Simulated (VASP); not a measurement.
# TiTeSe (P3m1) in VASP: a series of runs, part 2 of 2

VASP 6.6.1. The steps go on from the part before.

### Step 3. Single point, r2SCAN+D3(BJ)

POSCAR reads:

```
TiTeSe
1.0
    3.6851280000      0.0000000000      0.0000000000
   -1.8425640000      3.1914140000      0.0000000000
    0.0000000000      0.0000000000      6.6347510000
Ti Te Se
1 1 1
Direct
    0.0000000000      0.0000000000      0.9787150000
    0.6666666667      0.3333333333      0.2516680000
    0.3333333333      0.6666666667      0.7696180000
```

INCAR.step1 reads:

```
PREC = Accurate
ENCUT = 550
ISMEAR = -1
SIGMA = 0.1
LREAL = False
LASPH = True
NELM = 120
NBANDS = 19
GGA = PE
ALGO = Normal
EDIFF = 1E-5
LWAVE = True
LCHARG = False
GGA_COMPAT = False
```

INCAR.step2 reads:

```
PREC = Accurate
ENCUT = 550
EDIFF = 1E-6
ISMEAR = -1
SIGMA = 0.1
LREAL = False
LASPH = True
NELM = 120
ALGO = Normal
ISIF = 2
LWAVE = False
LCHARG = True
METAGGA = R2SCAN
LMIXTAU = True
IVDW = 12
VDW_S6 = 1.0
VDW_S8 = 0.78981345
VDW_A1 = 0.49484001
VDW_A2 = 5.73083694
LELF = True
LVHAR = True
NBANDS = 19
ISTART = 1
GGA_COMPAT = False
```

KPOINTS reads:

```
regular mesh
0
Gamma
  6 6 3
```

Potentials or basis: VASP PAW PBE potentials, release 64 (Ti_sv, Te, Se).

Command:

```console
$ cat potpaw_PBE.64/Ti_sv/POTCAR potpaw_PBE.64/Te/POTCAR potpaw_PBE.64/Se/POTCAR > POTCAR
$ cp INCAR.step1 INCAR
$ mpirun -np 1 vasp_std > vasp.out
$ cp INCAR.step2 INCAR
$ mpirun -np 1 vasp_std > vasp.out
```

OUTCAR:

```text
PREC = Accurate
   ENCUT = 550
   EDIFF = 1E-6
   ISMEAR = -1
   LREAL = False
   LASPH = True
   NELM = 120
   ISIF = 2
   METAGGA = R2SCAN
   IVDW = 12
   ISTART = 1
 IVDW          = 12

 ion  position               nearest neighbor table
   1  0.000  0.000  0.979-   3 2.54   3 2.54   3 2.54   2 2.79   2 2.79   2 2.79
   2  0.667  0.333  0.252-   1 2.79   1 2.79   1 2.79
   3  0.333  0.667  0.770-   1 2.54   1 2.54   1 2.54

  LATTYP: Found a hexagonal cell.
 ALAT       =     3.6851280000
 C/A-ratio  =     1.8004126315

  Lattice vectors:

 A1 = (   3.6851280000,   0.0000000000,   0.0000000000)
 A2 = (  -1.8425640000,   3.1914140000,   0.0000000000)
 A3 = (   0.0000000000,   0.0000000000,   6.6347510000)

Analysis of symmetry for initial positions (statically):
=====================================================================
 Subroutine PRICEL returns:
 Original cell was already a primitive cell.

 Routine SETGRP: Setting up the symmetry group for a
 hexagonal supercell.

 Subroutine GETGRP returns: Found  6 space group operations
 (whereof  6 operations were pure point group operations)
 out of a pool of 24 trial point group operations.

The static configuration has the point symmetry C_3v.

Analysis of symmetry for dynamics (positions and initial velocities):
=====================================================================
 Subroutine PRICEL returns:
 Original cell was already a primitive cell.

 Routine SETGRP: Setting up the symmetry group for a
 hexagonal supercell.

 Subroutine GETGRP returns: Found  6 space group operations
 (whereof  6 operations were pure point group operations)
 out of a pool of 24 trial point group operations.

The dynamic configuration has the point symmetry C_3v.

 Subroutine INISYM returns: Found  6 space group operations
 (whereof  6 operations are pure point group operations),
 and found     1 'primitive' translations

----------------------------------------------------------------------------------------

                                     Primitive cell

  volume of cell :      78.0298

  direct lattice vectors                    reciprocal lattice vectors
     3.685128000  0.000000000  0.000000000     0.271360995  0.156670366  0.000000000
    -1.842564000  3.191414000  0.000000000     0.000000000  0.313340732  0.000000000
     0.000000000  0.000000000  6.634751000     0.000000000  0.000000000  0.150721557

  length of vectors
     3.685128000  3.685127598  6.634751000     0.313340698  0.313340732  0.150721557

  position of ions in fractional coordinates (direct lattice)
     0.000000000  0.000000000  0.978715000
     0.666666667  0.333333333  0.251668000
     0.333333333  0.666666667  0.769618000

  ion indices of the primitive-cell ions
   primitive index   ion index
                 1           1
                 2           2
                 3           3

----------------------------------------------------------------------------------------

 KPOINTS: regular mesh

Automatic generation of k-mesh.
 Grid dimensions read from file:
 generate k-points for:    6    6    3

 Generating k-lattice:

  Cartesian coordinates                     Fractional coordinates (reciprocal lattice)
     0.045226832  0.026111728  0.000000000     0.166666667  0.000000000  0.000000000
     0.000000000  0.052223455  0.000000000     0.000000000  0.166666667  0.000000000
     0.000000000  0.000000000  0.050240519     0.000000000  0.000000000  0.333333333

  Length of vectors
     0.052223450  0.052223455  0.050240519

  Shift w.r.t. Gamma in fractional coordinates (k-lattice)
     0.000000000  0.000000000  0.000000000

 Subroutine IBZKPT returns following result:
 ===========================================

 Found     17 irreducible k-points:

 Following reciprocal coordinates:
            Coordinates               Weight
  0.000000  0.000000  0.000000      1.000000
  0.166667 -0.000000  0.000000      6.000000
  0.333333  0.000000  0.000000      6.000000
  0.500000  0.000000  0.000000      3.000000
  0.166667  0.166667  0.000000      6.000000
  0.333333  0.166667  0.000000     12.000000
[... 9 lines left out ...]
 -0.166667  0.500000  0.333333     12.000000
  0.333333  0.333333  0.333333      4.000000
   k-points           NKPTS =     17   k-points in BZ     NKDIM =     17   number of bands    NBANDS=     19
   number of dos      NEDOS =    301   number of ions     NIONS =      3
   total plane-waves  NPLWV =  42336
   dimension x,y,z NGX =    28 NGY =   28 NGZ =   54
   dimension x,y,z NGXF=    56 NGYF=   56 NGZF=  108
   ions per type =               1   1   1
   NGX,Y,Z   is equivalent  to a cutoff of  12.63, 12.63, 13.53 a.u.
   NGXF,Y,Z  is equivalent  to a cutoff of  25.26, 25.26, 27.06 a.u.
 SYSTEM =  unknown system
   PREC   = accura    normal or accurate (medium, high low for compatibility)
   ISTART =      1    job   : 0-new  1-cont  2-samecut
   ICHARG =      0    charge: 1-file 2-atom 10-const
   ISPIN  =      1    spin polarized calculation?
   LNONCOLLINEAR =      F non collinear calculations
   LSORBIT =      F    spin-orbit coupling
   LASPH  =      T    aspherical Exc in radial PAW
   ENCUT  =  550.0 eV  40.42 Ry    6.36 a.u.   7.05  7.05 12.69*2*pi/ulx,y,z
   NELM   =    120;   NELMIN=  2; NELMDL=  0     # of ELM steps
   EDIFF  = 0.1E-05   stopping-criterion for ELM
   LREAL  =      F    real-space projection
   EDIFFG = 0.1E-04   stopping-criterion for IOM
   NSW    =      0    number of steps for IOM
   IBRION =     -1    ionic relax: 0-MD 1-quasi-New 2-CG
   NFREE  =      0    steps in history (QN), initial steepest desc. (CG)
   ISIF   =      2    stress and relaxation
   ISYM   =      2    0-nonsym 1-usesym 2-fastsym
   POTIM  = 0.5000    time-step for ionic-motion
   TEBEG  =    0.0;   TEEND  =   0.0 temperature during run
   PSTRESS=    0.0 pullay stress
   NELECT =      24.0000    total number of electrons
   NUPDOWN=      -1.0000    fix difference up-down
   EMIN   =  10.00;   EMAX   =-10.00  energy-range for DOS
   EFERMI =   0.00;   METHOD = LEGACY
   ISMEAR =    -1;   SIGMA  =   0.10  broadening in eV -4-tet -1-fermi 0-gaus
   EFERMI_NEDOS =   21; number of points for ismear=-14 and -15
   IALGO  =     38    algorithm
   IMIX   =      4    mixing-type and parameters
     AMIX     =   0.40;   BMIX     =  1.00
     AMIX_MAG =   1.60;   BMIX_MAG =  1.00
  volume/ion in A,a.u.               =      26.01       175.52
  Fermi-wavevector in a.u.,A,eV,Ry     =   1.105075  2.088289 16.615312  1.221191
  Thomas-Fermi vector in A             =   2.241557
   LORBIT       =      0    0 simple, 1 ext, 2 COOP (PROOUT), +10 PAW based schemes
   METAGGA = R2SCAN    functional components
   LHFCALC =     F    Hartree Fock is set to
   AEXX    =    0.0000 exact exchange contribution
   IVDW    =    12    specifies the selected vdW correction
   LEPSILON=     F    determine dielectric tensor
   LRPA    =     F    only Hartree local field effects (RPA)
 non-spin polarized calculation
  energy-cutoff  :      550.00
  volume of cell :       78.03
 maximum number of plane-waves:      2299
   NGX = 15   NGY = 15   NGZ = 25

 number of electron      24.0000004 magnetization

 Free energy of the ion-electron system (eV)
  ---------------------------------------------------
  ext. energy  EPLUGINS =         0.00000000
  ---------------------------------------------------
  free energy    TOTEN  =       -55.92841919 eV

  energy without entropy =      -55.89756350  energy(sigma->0) =      -55.91299134

 E-fermi :   5.1928     XC(G=0):  -9.9744

 val. band max:        4.7767487223   @ k =   0.1667  -0.0000   0.3333
 cond. band min:       5.2294511100   @ k =   0.5000   0.0000   0.3333
 fundamental gap:      0.4527023877
 Fermi energy:         5.1927700639

 k-point     1 :       0.0000    0.0000    0.0000
  band No.  band energies     occupation
      1     -55.0105      2.00000
      2     -30.2049      2.00000
      3     -30.2049      2.00000
      4     -30.1732      2.00000
      5      -8.9545      2.00000
      6      -6.8801      2.00000
[... 11 lines left out ...]
     18      10.2999      0.00000
     19      11.9601      0.00000
[... 331 lines left out ...]
 k-point    17 :       0.3333    0.3333    0.3333
  band No.  band energies     occupation
      1     -55.0055      2.00000
      2     -30.2483      2.00000
      3     -30.2432      2.00000
      4     -30.1583      2.00000
      5      -7.9274      2.00000
      6      -5.4272      2.00000
[... 11 lines left out ...]
     18      11.2609      0.00000
     19      11.9971      0.00000

------------------------ aborting loop because EDIFF is reached ----------------------------------------

 Edisp (eV)   -0.59688

 E8    (eV) :    -0.2100

  FORCE on cell =-STRESS in cart. coord.  units (eV):
  Direction    XX          YY          ZZ          XY          YZ          ZX
  --------------------------------------------------------------------------------------
  -------------------------------------------------------------------------------------
  Total      -0.64320    -0.64320    -0.43376     0.00000     0.00000     0.00000
  in kB     -13.20675   -13.20675    -8.90629     0.00000     0.00000     0.00000
  external pressure =      -11.77 kB  Pullay stress =        0.00 kB

 VOLUME and BASIS-vectors are now :
 -----------------------------------------------------------------------------
  energy-cutoff  :      550.00
  volume of cell :       78.03
      direct lattice vectors                 reciprocal lattice vectors
     3.685128000  0.000000000  0.000000000     0.271360995  0.156670366  0.000000000
    -1.842564000  3.191414000  0.000000000     0.000000000  0.313340732  0.000000000
     0.000000000  0.000000000  6.634751000     0.000000000  0.000000000  0.150721557

 POSITION                                       TOTAL-FORCE (eV/Angst)
 -----------------------------------------------------------------------------------
      0.00000      0.00000      6.49353         0.000000      0.000000     -0.025181
      1.84256      1.06380      1.66975        -0.000000      0.000000      0.057445
     -0.00000      2.12761      5.10622        -0.000000     -0.000000     -0.032264
 -----------------------------------------------------------------------------------
    total drift:                                0.000000      0.000001      0.001673

  FREE ENERGIE OF THE ION-ELECTRON SYSTEM (eV)
  ---------------------------------------------------
  free  energy   TOTEN  =       -56.5253024420 eV

  energy  without entropy=      -56.4944467548  energy(sigma->0) =      -56.50987460
```

Run time: 1.9 min. Hardware: 1 thread of Intel Xeon 8481C, shared host; peak memory 0.23 GiB.

Results:

```yaml
Free_energy: -56.5253 eV
Pressure: -1.2 GPa
Largest_force: 0.057 eV/Å
Band_gap_on_the_k_mesh: zero (bands 12 and 13 overlap by 0.31 eV)
Dispersion_energy_per_atom: -0.199 eV
```

Forces on the atoms (eV/Å):
```
Ti   0.000  0.000 -0.025
Te   0.000  0.000  0.057
Se   0.000  0.000 -0.032
```

Caveat: three body term missing; the PAW data sets were made with another functional, which shifts forces and pressure a little; spin-orbit coupling is left out, which moves the levels of the heavy elements.

The gap in the log of VASP goes by the Fermi energy; the results here count the filled bands.